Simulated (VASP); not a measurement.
Input of a VASP 6.6.1 run:

Contents of INCAR:

```
ALGO = Fast
EDIFF = 1E-7
ENCUT = 520
GGA = PS
ISIF = 2
ISMEAR = 0
LASPH = True
LCHARG = False
LREAL = False
LWAVE = False
NBANDS = 26
NELM = 100
PREC = Accurate
SIGMA = 0.05
```

Contents of KPOINTS:

```
k-points
0
Gamma
  9 9 4
```

The input POSCAR:

```
InP
1.0
    4.1142512989      0.0000000000      0.0000000000
   -2.0571256494      3.5630461424      0.0000000000
    0.0000000000      0.0000000000      6.7544550204
In P
2 2
Direct
    0.6148430214      0.3333333333      0.5002244452
    0.3851569786      0.6666666667      0.0002244452
    0.7130782108      0.3333333333      0.8747765548
    0.2869217892      0.6666666667      0.3747765548
```

Potentials or basis: VASP PAW PBE potentials, release 64 (In_d, P).

Command:

```console
$ cat potpaw_PBE.64/In_d/POTCAR potpaw_PBE.64/P/POTCAR > POTCAR
$ mpirun -np 1 vasp_std > vasp.out
```

Predict the largest force.

0.295 eV/Å.

Predict the pressure.

1.3 GPa.

Estimate the band gap on the k mesh.

0.68 eV, direct.

Forces on the atoms (eV/Å):
```
In   0.242 -0.032  0.165
In  -0.242  0.032  0.165
P   -0.053 -0.005 -0.165
P    0.053  0.005 -0.165
```

Caveat: the PAW data sets were made with another functional, which shifts forces and pressure a little; spin-orbit coupling is left out, which moves the levels of the heavy elements.

The PBEsol single point behind this (4 atoms in its input) took 9.7 min of wall time on one MPI rank of AMD EPYC 7R13 (Zen 3). The host was shared, so the time is rough.
